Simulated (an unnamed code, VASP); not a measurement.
# Cross-check of AlCo between VASP and the unnamed code, part 2 of 2

Aim: how closely do two programs agree when they are given the same cell, functional and k mesh? The cell is taken from a series of runs on this material, whose earlier steps may have relaxed, scaled, displaced or heated it; both programs get it as it stands.

VASP 6.6.1 and the unnamed code.

So far: Starting point; VASP: zone-centre phonons, LDA.

## Step 3: unnamed code: zone-centre phonons, LDA

Level of this step: the unnamed code beside VASP: Kohn-Sham DFT, plane waves, LDA (unnamed code).

The unnamed code runs on its PAW soft_1 files.

The same cell, functional (in two slightly different forms), mesh and smearing now go to the unnamed code, which takes its cutoff from its data sets.

input.yaml

```yaml
crystal:
  lattice:
    - [2.9050675612, 0.0, 0.0]
    - [0.0, 2.9050675612, 0.0]
    - [0.0, 0.0, 2.7189798968]
  atoms:
    - { symbol: Al, position: [0.0, 0.0, 0.0] }
    - { symbol: Co, position: [0.5, 0.5, 0.5] }
kpoints:
  mp_grid: { grid: [16, 16, 16] }
hamiltonian:
  xc: lda
  pseudopotentials: { kind: paw, paw: { folder: soft_1 }, xc_functional: pbe }
scf:
  occupations: { method: methfessel_paxton, width: 0.2 }
output:
  eigenvalues: true
phonons:
  method: dfpt
```

On the command line:

```console
$ dft run input.yaml --threads 4 --pin off --max-ram 10240MiB --backend cpu --events-out ev --progress --plain --runs-dir out
```

Numbers of over 12 decimals in the logs are rounded to 6 here.

The program printed:

```text
zone centre: on kpoints.mp_grid the ground state, and the responses unless they are solved on pairs of k-points, stand on 729 of the mesh's 4096 k-points, reduced under 8 symmetry operations, with k and −k counted as one. Each operation leaves every solved displacement unchanged or reverses it
Engine: dft, x86_64-unknown-linux-gnu
Pseudopotentials: kind: paw
Pseudopotential: Al, paw, valence charge 3, recommended cutoff 420 eV (normal), soft_1/Al.paw
Pseudopotential: Co, paw, valence charge 17, recommended cutoff 420 eV (normal), soft_1/Co.paw
Functional definition: SPW92
  exchange = slater_x
  correlation = pw_c
Crystal: 2 atoms, lattice volume = 22.947 Å³
Basis set: ecut = 420 eV, 461 PW (Γ), exchange–correlation on 40×40×40 points (8 copies of the dense FFT grid, shifted against one another)
Bands: 14, of which v1, the nominal top of the filled ones, is band 10 counted from 1 (9 counted from 0)
Symmetry: 16 space group operations
k-points: 729 of 4096 (irreducible under 8 space group operations)
Non-local potential: Al, projectors of the file, l = 0: 2, l = 1: 2, l = 2: 1
Non-local potential: Co, projectors of the file, l = 0: 3, l = 1: 2, l = 2: 3, l = 3: 1
PAW form: soft (Blöchl's): semilocal exchange-correlation on the pseudo side does not see the compensation charge
PAW frozen core: Al, regenerated for the run's functional, and the local potential with it (the file was generated under x = pbe(κ = 0.804, μ = 0.219515), c = pbe(β = 0.066725))
PAW frozen core: Co, regenerated for the run's functional, and the local potential with it (the file was generated under x = pbe(κ = 0.804, μ = 0.219515), c = pbe(β = 0.066725))
PAW one-centre angular grid: Al, 110 points (default); XC on 64 Gauss nodes
PAW one-centre angular grid: Co, 590 points (default); XC on 64 Gauss nodes
Initial density: superposition of atomic densities (chi_scale 0.1, normalization cell, long waves kept (reshape's long-wave potential 0.00 eV rms))
Initial wavefunctions: pseudopotential atomic-orbital guess
Functional: x = slater, c = lda
SCF iter   1: F=—  HF=-5577.206970 eV  |F-HF|=—  |Δ(HF+E_count)|=         —  Δρ=7.97e-2  dr2=1.32e0  ethr=3.10e-3  ⟨swp⟩=4.0  Hψ=46537  notcnv=0
preconditioner: auto → none  [metal: Δε(μ)=0.005 eV  Ē_g=8.556 eV  σ=0.200 eV  W_gap=0.02  n_scr=6 (ndim 8)  ℏωp=26.9 eV  f_vac=0.000  D(μ)=1.13/eV (n_scr^D=6)  sad-step TF]
SCF iter   2: F=—  HF=-5577.169111 eV  |F-HF|=—  |Δ(HF+E_count)|=   3.79e-2  S|Δr|=    0.00e0  Δρ=8.51e-2  dr2=1.49e0  ethr=3.10e-3  ⟨swp⟩=1.0  Hψ=16045  notcnv=0
SCF iter   3: F=—  HF=-5576.935857 eV  |F-HF|=—  |Δ(HF+E_count)|=   2.33e-1  S|Δr|=    0.00e0  Δρ=1.72e-2  dr2=5.73e-2  ethr=3.10e-3  ⟨swp⟩=2.5  Hψ=16074  notcnv=0
SCF iter   4: F=—  HF=-5576.926001 eV  |F-HF|=—  |Δ(HF+E_count)|=   9.86e-3  S|Δr|=    0.00e0  Δρ=2.25e-3  dr2=1.04e-3  ethr=2.87e-4  ⟨swp⟩=1.0  Hψ=15838  notcnv=0  defer=17
SCF iter   5: F=—  HF=-5576.925684 eV  |F-HF|=—  |Δ(HF+E_count)|=   3.17e-4  S|Δr|=    0.00e0  Δρ=1.94e-4  dr2=4.19e-6  ethr=5.21e-6  ⟨swp⟩=2.1  Hψ=12332  notcnv=0  defer=17
SCF iter   6: F=—  HF=-5576.925678 eV  |F-HF|=—  |Δ(HF+E_count)|=   6.20e-6  S|Δr|=    0.00e0  Δρ=3.77e-5  dr2=1.22e-7  ethr=2.10e-8  ⟨swp⟩=2.2  Hψ=14922  notcnv=0  defer=17
SCF iter   7: F=—  HF=-5576.925677 eV  |F-HF|=—  |Δ(HF+E_count)|=   9.47e-7  S|Δr|=    0.00e0  Δρ=4.28e-6  dr2=1.83e-9  ethr=6.10e-10  ⟨swp⟩=2.6  Hψ=17689  notcnv=0  defer=17
SCF iter   8: F=—  HF=-5576.925677 eV  |F-HF|=—  |Δ(HF+E_count)|=   1.28e-9  S|Δr|=    0.00e0  Δρ=1.25e-6  dr2=2.29e-10  ethr=9.13e-12  ⟨swp⟩=2.6  Hψ=17181  notcnv=0  defer=17
SCF iter   9: F=-5576.925677 eV  HF=-5576.925677 eV  |F-HF|=2.73e-12  |Δ(HF+E_count)|=  4.73e-11  S|Δr|=    0.00e0  Δρ=5.25e-8  dr2=3.07e-13  ethr=1.00e-12  ⟨swp⟩=4.1  Hψ=47207  notcnv=0
SCF 1 converged in 9 iterations: F = -5576.925677 eV  dr2 = 3.07e-13
  greatest PAW one-centre occupation: 1.001 electrons in one spin orbital (limit 2), on the Co atom at site 1 (counted from 0), in its partial waves of l = 1
DFPT response loops at Γ: preconditioner auto → Kerker (q_TF=auto, 2.667 Å⁻¹) (partly filled bands, converged f_vac=0.000); β = 1.00, the filter's whole step (`scf.mixing.beta` (0.50) is not read by the response loops under this deck's `scf.mixing.preconditioner`; to damp them name `kerker` or `kerker_dos`, under which they read `scf.mixing.beta`, and type it under 1.00, their step now; both keys bind the ground state too); Broyden in place of MSR1
SCF converged after 9 iterations
Stability not checked: this state was not tested for a lower state beside it, because cold or Methfessel-Paxton smearing, or corrected tetrahedra, fill the levels in a way that the test cannot read (fill_not_monotonic; see scf.lower_state_search)
Free energy (F): -5576.925677 eV
Harris-Foulkes:  -5576.925677 eV  (|F-HF|=2.73e-12)
Internal energy: -5576.923609 eV  (E = F + TS)
E sigma→0 (E₀):  -5576.925160 eV
Entropy (-TS):   -0.002067 eV (-1.034 meV/atom)
Fermi energy:    14.213072 eV
Step filling:    the computed levels leave a gap of 0.0004 eV = 0.0 smearing widths at the electron count; against every level under it full and every level over it empty, smearing changes F+E_penalty+E_count by -1.039 meV and its σ→0 estimate by -0.522 meV
--- Per-component energies (eV) ---
  E_band       = -283.911936
  E_kinetic    = 322.738724
  E_local      = -3491.761925  (includes V_loc(G=0)·N_el)
  E_nonlocal   = 453.212859
  E_hartree    = 1575.841569
  E_xc         = -131.505708
  E_vxc        = -151.074377  (∫ρ·V_xc dr)
  E_paw        = -1958.613026  (= ΣΔE_a)
  E_vpaw       = -568.710276  (= ΣTr[D̂ρ^β])
  E_aug_tail   = -0.000045  (compensation charges beyond the density's cutoff)
  E_ewald      = -2347.310026
  E_core_change = 0.473968  (= ΣΔE_core)
  E_smearing   = -0.002067  (= −TS)
  E_closure    = -0.000000  (closes the sum)
  Σ components = -5576.925677   (vs F -5576.925677, Δ=0.00e0)
--- Band table (eV; the first three rows and the last of 729) ---
  k-point 0: bands = [... 6 lower, 11.3018, 13.3018, 13.5902, 13.5902, 19.4563, 19.4563, 21.9325, 22.8683]
  k-point 1: bands = [... 6 lower, 11.3117, 13.3082, 13.5341, 13.5341, 19.5751, 19.5751, 20.8524, 22.8657]
  k-point 2: bands = [... 6 lower, 11.3257, 13.3264, 13.3824, 13.3824, 19.2980, 19.9154, 19.9154, 22.8579]
  k-point 728: bands = [... 6 lower, 10.3524, 13.9420, 14.1906, 16.6148, 16.6148, 16.8531, 18.3887, 19.2226]
--- Phonons (Γ-DFPT): 4 representative perturbations + reference, on 729 of 4096 k-points (Σ response iterations 12) ---
  k mesh reduced under 8 symmetry operations, with k and −k counted as one. Each operation leaves every solved displacement unchanged or reverses it
  ASR residual: 1.433e-5 → 0.000e0 eV/Å²; symmetrization residual: 2.190e-6 eV/Å²
  ASR residual per site (eV/Å²): 1.43e-5 1.25e-5
  Γ frequencies (cm⁻¹): 0.00 0.00 0.00 311.12 311.12 313.34
  non-analytic LO–TO correction: not included (Born effective charges unavailable; polar crystals: no LO–TO splitting at Γ)
```

It took 1.9 min on 4 threads of AMD EPYC (Zen 3), shared host; peak memory 0.99 GiB.

Reading the cycles: dr2 is the Hartree energy of the density residual (eV), the measure of convergence; HF is the Harris–Foulkes estimate of the energy, which meets the free energy F at convergence.

## Step 4: Differences

Known differences besides the potentials themselves: the two LDA forms differ slightly; the data sets hold 20 valence electrons in the unnamed code (on its PAW soft_1 files) and 12 in VASP; the cutoff is 420 eV in the unnamed code and 600 eV in VASP; VASP's log shows a relativistic correction to its local exchange, the unnamed code's none. Total energies have different zeros and are not compared.

The two programs side by side:

```tsv
quantity	unnamed code	VASP	difference
optical mode 1 to 2 (cm⁻¹)	311.1	313.5	-0.75 %
optical mode 3 (cm⁻¹)	313.3	315.1	-0.57 %
```

Modes are paired by rising frequency, not by their patterns, so a pair may set unlike modes beside each other; they are those without the splitting of longitudinal modes.

## Step 5: What came out

```
r.m.s. difference of the optical zone-centre modes, each program's sorted by frequency (zone-centre phonons, LDA) : 2.2 cm⁻¹
difference in optical mode 1 to 2 (zone-centre phonons, LDA)                                                      : -0.8 %
```

**Reading.** The r.m.s. difference of the optical zone-centre modes, each program's sorted by frequency is 2.2 cm⁻¹ (zone-centre phonons, LDA). The data sets hold unlike numbers of valence electrons (20 in the unnamed code and 12 in VASP), so part of the differences may come from the potentials. Among the rows given in per cent, the largest difference of the zone-centre phonons, LDA pair is in optical mode 1 to 2, -0.8 %. Such differences can come from data sets, numerical settings and the points named under the comparisons, not from the functional's error against experiment.

[Lines on the potential files, build, host, timing and source positions are cut from VASP's logs without a mark.]

[Logs are printed without paths, hosts, clocks, repeated set-up lines and the standing remarks that a program may print on its own settings, such as how far it seeks lower states.]

[Hosts, paths, dates, database ids (printed as entryN), source tags and the programs' standing remarks are cut or masked in the printed files.]

[VASP runs that did not converge can be left out without a line of their own.]
